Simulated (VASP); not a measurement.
# BW2 (I4/mcm) in VASP: further runs

Runs on BW2. Level: PBEsol. Tasks: single point.

All numbers are computed with VASP 6.6.1; they aren't measurements. Logs are shortened: lines on timing, memory, paths and dates and some standing lists are left out, and cuts for length are marked.

**1. The cell of the first run**

It takes space group I4/mcm (No. 140, tetragonal). Conventional cell: a = 5.441 Å, b = 5.441 Å, c = 4.671 Å, α = 90.00°, β = 90.00°, γ = 90.00°. Within 3.1 Å of B (site symmetry 422) lie 8 W at 2.33 Å and 2 B at 2.34 Å. Within 3.1 Å of W (site symmetry m2m) lie 4 B at 2.33 Å and 11 W at 2.61 to 2.98 Å.

**2. Single point, PBEsol**

INCAR

```
ALGO = Fast
EDIFF = 1E-6
ENCUT = 520
GGA = PS
ISIF = 2
ISMEAR = 0
LASPH = True
LCHARG = False
LREAL = False
LWAVE = False
NBANDS = 40
NELM = 100
PREC = Accurate
SIGMA = 0.1
```

KPOINTS

```
k-points
0
Gamma
  10 10 10
```

POSCAR

```
BW2
1.0
   -2.7206116452      2.7206116452      2.3353334013
    2.7206116452     -2.7206116452      2.3353334013
    2.7206116452      2.7206116452     -2.3353334013
B W
2 4
Direct
    0.2500000000      0.2500000000      0.0000000000
    0.7500000000      0.7500000000      0.0000000000
    0.6695930105      0.1695930105      0.8391860209
    0.1695930105      0.3304069895      0.5000000000
    0.3304069895      0.8304069895      0.1608139791
    0.8304069895      0.6695930105      0.5000000000
```

Potentials or basis: VASP PAW PBE potentials, release 64 (B, W_sv).

Launch:

```sh
$ cat potpaw_PBE.64/B/POTCAR potpaw_PBE.64/W_sv/POTCAR > POTCAR
$ mpirun -np 1 vasp_std > vasp.out
```

OUTCAR:

```text
EDIFF = 1E-6
   ENCUT = 520
   GGA = PS
   ISIF = 2
   ISMEAR = 0
   LASPH = True
   LREAL = False
   NELM = 100
   PREC = Accurate

 ion  position               nearest neighbor table
   1  0.250  0.250  0.000-   5 2.33   3 2.33   4 2.33   4 2.33   6 2.33   6 2.33   5 2.33   3 2.33

   2  0.750  0.750  0.000-   5 2.33   3 2.33   6 2.33   6 2.33   4 2.33   4 2.33   3 2.33   5 2.33

   3  0.670  0.170  0.839-   1 2.33   2 2.33   1 2.33   2 2.33   5 2.61   5 2.64   5 2.64   6 2.86
                             4 2.86   4 2.86   6 2.86   6 2.98   4 2.98   4 2.98   6 2.98
   4  0.170  0.330  0.500-   2 2.33   1 2.33   1 2.33   2 2.33   6 2.61   6 2.64   6 2.64   3 2.86
                             5 2.86   5 2.86   3 2.86   3 2.98   5 2.98   3 2.98   5 2.98
   5  0.330  0.830  0.161-   1 2.33   2 2.33   1 2.33   2 2.33   3 2.61   3 2.64   3 2.64   6 2.86
                             4 2.86   6 2.86   4 2.86   4 2.98   6 2.98   6 2.98   4 2.98
   6  0.830  0.670  0.500-   1 2.33   2 2.33   2 2.33   1 2.33   4 2.61   4 2.64   4 2.64   5 2.86
                             3 2.86   3 2.86   5 2.86   5 2.98   3 2.98   3 2.98   5 2.98

  LATTYP: Found a body centered tetragonal cell.
 ALAT       =     5.4412232904
 C/A-ratio  =     0.8583854316

  Lattice vectors:

 A1 = (  -2.7206116452,   2.7206116452,   2.3353334013)
 A2 = (   2.7206116452,  -2.7206116452,   2.3353334013)
 A3 = (   2.7206116452,   2.7206116452,  -2.3353334013)

Analysis of symmetry for initial positions (statically):
=====================================================================
 Subroutine PRICEL returns:
 Original cell was already a primitive cell.

 Routine SETGRP: Setting up the symmetry group for a
 body centered tetragonal supercell.

 Subroutine GETGRP returns: Found 16 space group operations
 (whereof  8 operations were pure point group operations)
 out of a pool of 16 trial point group operations.

The static configuration has the point symmetry C_4h.
 The point group associated with its full space group is D_4h.

Analysis of symmetry for dynamics (positions and initial velocities):
=====================================================================
 Subroutine PRICEL returns:
 Original cell was already a primitive cell.

 Routine SETGRP: Setting up the symmetry group for a
 body centered tetragonal supercell.

 Subroutine GETGRP returns: Found 16 space group operations
 (whereof  8 operations were pure point group operations)
 out of a pool of 16 trial point group operations.

The dynamic configuration has the point symmetry C_4h.
[... 113 lines left out ...]
   NFREE  =      0    steps in history (QN), initial steepest desc. (CG)
   ISIF   =      2    stress and relaxation
   ISYM   =      2    0-nonsym 1-usesym 2-fastsym
   POTIM  = 0.5000    time-step for ionic-motion
   TEBEG  =    0.0;   TEEND  =   0.0 temperature during run
   PSTRESS=    0.0 pullay stress
   NELECT =      62.0000    total number of electrons
   NUPDOWN=      -1.0000    fix difference up-down
   EMIN   =  10.00;   EMAX   =-10.00  energy-range for DOS
   EFERMI =   0.00;   METHOD = LEGACY
   ISMEAR =     0;   SIGMA  =   0.10  broadening in eV -4-tet -1-fermi 0-gaus
   EFERMI_NEDOS =   21; number of points for ismear=-14 and -15
   IALGO  =     68    algorithm
   IMIX   =      4    mixing-type and parameters
     AMIX     =   0.40;   BMIX     =  1.00
     AMIX_MAG =   1.60;   BMIX_MAG =  1.00
  volume/ion in A,a.u.               =      11.52        77.77
  Fermi-wavevector in a.u.,A,eV,Ry     =   1.578670  2.983254 33.908432  2.492199
  Thomas-Fermi vector in A             =   2.679166
   LORBIT       =      0    0 simple, 1 ext, 2 COOP (PROOUT), +10 PAW based schemes
   GGA     = PS    functional components
   LHFCALC =     F    Hartree Fock is set to
   AEXX    =    0.0000 exact exchange contribution
   IVDW    =     0    specifies the selected vdW correction
   LEPSILON=     F    determine dielectric tensor
   LRPA    =     F    only Hartree local field effects (RPA)
 non-spin polarized calculation
 RMM-DIIS sequential band-by-band and
 Gauss-broadening in eV      SIGMA  =   0.10
  energy-cutoff  :      520.00
  volume of cell :       69.14
 maximum number of plane-waves:      1880
 NGX is ok and might be reduce to    36
   NGX = 17   NGY = 17   NGZ = 17

 number of electron      62.0000000 magnetization

 Free energy of the ion-electron system (eV)
  ---------------------------------------------------
  ext. energy  EPLUGINS =         0.00000000
  ---------------------------------------------------
  free energy    TOTEN  =       -70.85130080 eV

  energy without entropy =      -70.83424845  energy(sigma->0) =      -70.84277463

 E-fermi :  12.2369     XC(G=0): -14.1143

 val. band max:       12.2320725663   @ k =  -0.1000   0.1000   0.1000
 cond. band min:      12.2420174394   @ k =  -0.4000   0.5000   0.1000
 fundamental gap:      0.0099448731
 Fermi energy:        12.2369360889

 k-point     1 :       0.0000    0.0000    0.0000
  band No.  band energies     occupation
      1     -61.8155      2.00000
      2     -61.7006      2.00000
      3     -61.6101      2.00000
      4     -61.6101      2.00000
      5     -26.5342      2.00000
      6     -26.4568      2.00000
[... 1021 lines left out ...]
     39      16.4379      0.00000
     40      17.0513      0.00000

 [... further k-points ...]

------------------------ aborting loop because EDIFF is reached ----------------------------------------

  FORCE on cell =-STRESS in cart. coord.  units (eV):
  Direction    XX          YY          ZZ          XY          YZ          ZX
  --------------------------------------------------------------------------------------
  -------------------------------------------------------------------------------------
  Total        9.0642103      9.0642103      9.0503300      0.0000000      0.0000000      0.0000000
  in kB      210.0383347    210.0383347    209.7166983      0.0000000      0.0000000      0.0000000
  external PRESSURE =     209.9311226 kB  Pullay stress =       0.0000000 kB

 VOLUME and BASIS-vectors are now :
 -----------------------------------------------------------------------------
  energy-cutoff  :      520.00
  volume of cell :       69.14
      direct lattice vectors                 reciprocal lattice vectors
    -2.720611645  2.720611645  2.335333401     0.000000000  0.183782202  0.214102192
     2.720611645 -2.720611645  2.335333401     0.183782202  0.000000000  0.214102192
     2.720611645  2.720611645 -2.335333401     0.183782202  0.183782202  0.000000000

 POSITION                                       TOTAL-FORCE (eV/Angst)
 -----------------------------------------------------------------------------------
      0.00000      0.00000      1.16767        -0.000000      0.000000      0.000000
      0.00000      0.00000      3.50300        -0.000000      0.000000      0.000000
      0.92279      3.64341      0.00000         0.001762      0.001762     -0.000000
      1.79782      0.92279      0.00000        -0.001762      0.001762      0.000000
      1.79782     -0.92279      2.33533        -0.001762     -0.001762      0.000000
      0.92279      1.79782      2.33533         0.001762     -0.001762      0.000000
 -----------------------------------------------------------------------------------
    total drift:                               -0.000000     -0.000000      0.000000

  FREE ENERGIE OF THE ION-ELECTRON SYSTEM (eV)
  ---------------------------------------------------
  free  energy   TOTEN  =       -70.8513008042 eV

  energy  without entropy=      -70.8342484548  energy(sigma->0) =      -70.84277463
```

OSZICAR:

```text
N       E                     dE             d eps       ncg     rms          rms(c)
DAV:   1     0.772333926613E+03    0.77233E+03   -0.35321E+04  8160   0.182E+03
DAV:   2    -0.295212756897E+02   -0.80186E+03   -0.77656E+03  8352   0.574E+02
DAV:   3    -0.748571345266E+02   -0.45336E+02   -0.43180E+02  9728   0.129E+02
DAV:   4    -0.759572093680E+02   -0.11001E+01   -0.10856E+01  9840   0.186E+01
DAV:   5    -0.759764179938E+02   -0.19209E-01   -0.19196E-01  9504   0.240E+00    0.577E+01
RMM:   6    -0.711473048940E+02    0.48291E+01   -0.12717E+01  9550   0.156E+01    0.229E+01
RMM:   7    -0.708907939513E+02    0.25651E+00   -0.41052E+00 10159   0.821E+00    0.355E+00
RMM:   8    -0.708526923048E+02    0.38102E-01   -0.38903E-01 10776   0.265E+00    0.971E-01
RMM:   9    -0.708507046739E+02    0.19876E-02   -0.67046E-02 11094   0.114E+00    0.349E-01
RMM:  10    -0.708512444866E+02   -0.53981E-03   -0.19429E-02 11008   0.524E-01    0.185E-01
RMM:  11    -0.708512615347E+02   -0.17048E-04   -0.23187E-03 10920   0.239E-01    0.349E-02
RMM:  12    -0.708512956410E+02   -0.34106E-04   -0.47343E-04 11086   0.105E-01    0.121E-02
RMM:  13    -0.708513006091E+02   -0.49681E-05   -0.67724E-05 11996   0.426E-02    0.102E-02
RMM:  14    -0.708513008042E+02   -0.19513E-06   -0.90802E-06  9436   0.185E-02
   1 F= -.70851301E+02 E0= -.70842775E+02  d E =-.170523E-01
```

It took 2 min on 1 thread of Intel Xeon 6975P-C (Granite Rapids), shared host; peak memory 0.35 GiB.

What came out:

| Property | Result |
| --- | --- |
| Free energy | -70.8513 eV |
| Pressure | 21.0 GPa |
| Band gap on the k mesh | zero (bands 31 and 32 overlap by 1.06 eV) |

Forces in eV/Å, atoms in the order of the input:
```
B    0.000  0.000  0.000
B    0.000  0.000  0.000
W    0.002  0.002  0.000
W   -0.002  0.002  0.000
W   -0.002 -0.002  0.000
W    0.002 -0.002  0.000
```

Levels at points of the mesh, in eV from the Fermi level:
| k point | band 27 | band 28 | band 29 | band 30 | band 31 | band 32 | band 33 | band 34 | band 35 | band 36 |
| --- | --- | --- | --- | --- | --- | --- | --- | --- | --- | --- |
| (0.00, 0.00, 0.00) | -3.43 | -2.84 | -1.69 | -1.25 | 0.01 | 0.86 | 0.86 | 1.53 | 2.61 | 2.61 |
| (0.50, 0.00, 0.00) | -3.12 | -3.12 | -1.71 | -1.71 | 0.29 | 0.29 | 2.09 | 2.09 | 2.75 | 2.75 |
| (0.50, 0.50, 0.00) | -2.94 | -2.31 | -1.42 | -0.64 | -0.51 | 0.36 | 0.45 | 0.71 | 3.04 | 4.18 |
| (0.50, 0.50, 0.50) | -2.09 | -2.04 | -2.04 | -1.94 | -1.21 | -0.04 | -0.04 | 0.21 | 1.44 | 2.68 |

Caveat: the cell stands under pressure; the PAW data sets were made with another functional, which shifts forces and pressure a little; spin-orbit coupling is left out, which moves the levels of the heavy elements.

**3. Single point, PBEsol**

This run uses another cell than the first one, of 11.81 Å³/atom.

INCAR

```
SYSTEM = BW2
PREC     = Accurate       ! precision mode
ENCUT    = 520            ! plane-wave cutoff, eV
EDIFF    = 1E-6           ! SCF threshold, eV
ISMEAR   = 0              ! smearing method
SIGMA    = 0.1            ! smearing width, eV
LREAL    = .FALSE.        ! projectors in reciprocal space
LASPH    = .TRUE.         ! aspherical terms in the spheres
NELM     = 100            ! most SCF steps
ALGO     = Fast           ! electronic algorithm
ISIF     = 2              ! what is computed and relaxed
LWAVE    = .FALSE.        ! write WAVECAR
LCHARG   = .TRUE.         ! write CHGCAR
GGA      = PS             ! functional
LELF     = .TRUE.         ! ELF
LVHAR    = .TRUE.       
NBANDS   = 40             ! bands
```

KPOINTS

```
Automatic mesh
0
G
  10 10 10
  0 0 0
```

POSCAR

```
BW2
1.0
   -2.7430570888      2.7430570888      2.3542204706
    2.7430570888     -2.7430570888      2.3542204706
    2.7430570888      2.7430570888     -2.3542204706
B W
2 4
Direct
    0.2500000000      0.2500000000      0.0000000000
    0.7500000000      0.7500000000      0.0000000000
    0.6697437965      0.1697437965      0.8394875931
    0.1697437965      0.3302562035      0.5000000000
    0.3302562035      0.8302562035      0.1605124069
    0.8302562035      0.6697437965      0.5000000000
```

Potentials or basis: VASP PAW PBE potentials, release 64 (B, W_sv).

Launch:

```sh
$ cat potpaw_PBE.64/B/POTCAR potpaw_PBE.64/W_sv/POTCAR > POTCAR
$ mpirun -np 1 vasp_std > vasp.out
```

Run time: 2.1 min. Hardware: 1 thread of Intel Xeon 6975P-C (Granite Rapids), shared host; peak memory 0.36 GiB.

The run converged. Its results:

```
Free energy            : -71.0218 eV
Pressure               : 10.8 GPa
Band gap on the k mesh : zero (bands 31 and 32 overlap by 0.98 eV)
```

Levels at points of the mesh, in eV from the Fermi level:
```csv
k point,band 28,band 29,band 30,band 31,band 32,band 33,band 34,band 35
"(0.00, 0.00, 0.00)",-2.80,-1.64,-1.21,0.01,0.84,0.84,1.48,2.53
"(0.50, 0.00, 0.00)",-3.03,-1.73,-1.73,0.29,0.29,2.03,2.03,2.66
"(0.50, 0.50, 0.00)",-2.28,-1.36,-0.62,-0.50,0.35,0.42,0.69,2.93
"(0.50, 0.50, 0.50)",-1.98,-1.98,-1.91,-1.16,-0.02,-0.02,0.23,1.39
```

Caveat: the cell stands under pressure; the PAW data sets were made with another functional, which shifts forces and pressure a little; spin-orbit coupling is left out, which moves the levels of the heavy elements.

**4. Single point, PBEsol**

This run uses another cell than the first one, of 11.97 Å³/atom.

INCAR

```
SYSTEM = BW2
ALGO = Fast
EDIFF = 1E-6
ENCUT = 520
GGA = PS
ISIF = 2
ISMEAR = 0
LASPH = .TRUE.
LCHARG = .FALSE.
LREAL = .FALSE.
LWAVE = .FALSE.
NBANDS = 40
NELM = 100
PREC = Accurate
SIGMA = 0.1
```

KPOINTS

```
k-points
0
G
  10 10 10
  0 0 0
```

POSCAR

```
BW2
1.0
   -2.7552195403      2.7552195403      2.3644872162
    2.7552195403     -2.7552195403      2.3644872162
    2.7552195403      2.7552195403     -2.3644872162
B W
2 4
Direct
    0.2500000000      0.2500000000      0.0000000000
    0.7500000000      0.7500000000      0.0000000000
    0.6698300808      0.1698300808      0.8396601617
    0.1698300808      0.3301699192      0.5000000000
    0.3301699192      0.8301699192      0.1603398383
    0.8301699192      0.6698300808      0.5000000000
```

Launch:

```sh
$ cat potpaw_PBE.64/B/POTCAR potpaw_PBE.64/W_sv/POTCAR > POTCAR
$ mpirun -np 1 vasp_std > vasp.out
```

Wall time 2 min (1 thread of Intel Xeon 6975P-C (Granite Rapids), shared host); peak memory 0.36 GiB.

Results (log left out):

| Property | Result |
| --- | --- |
| Free energy | -71.0711 eV |
| Pressure | 5.8 GPa |
| Band gap on the k mesh | zero (bands 31 and 32 overlap by 0.95 eV) |

Levels at points of the mesh, in eV from the Fermi level:
```
           k point  band 28  band 29  band 30  band 31  band 32  band 33  band 34  band 35
(0.00, 0.00, 0.00)    -2.78    -1.62    -1.19     0.01     0.83     0.83     1.45     2.49
(0.50, 0.00, 0.00)    -2.98    -1.73    -1.73     0.29     0.29     2.00     2.00     2.61
(0.50, 0.50, 0.00)    -2.26    -1.33    -0.60    -0.50     0.34     0.40     0.68     2.87
(0.50, 0.50, 0.50)    -1.95    -1.95    -1.89    -1.14    -0.01    -0.01     0.23     1.37
```

Caveat: the cell stands under pressure; the PAW data sets were made with another functional, which shifts forces and pressure a little; spin-orbit coupling is left out, which moves the levels of the heavy elements.

(Part 1 of 2 ends here.)
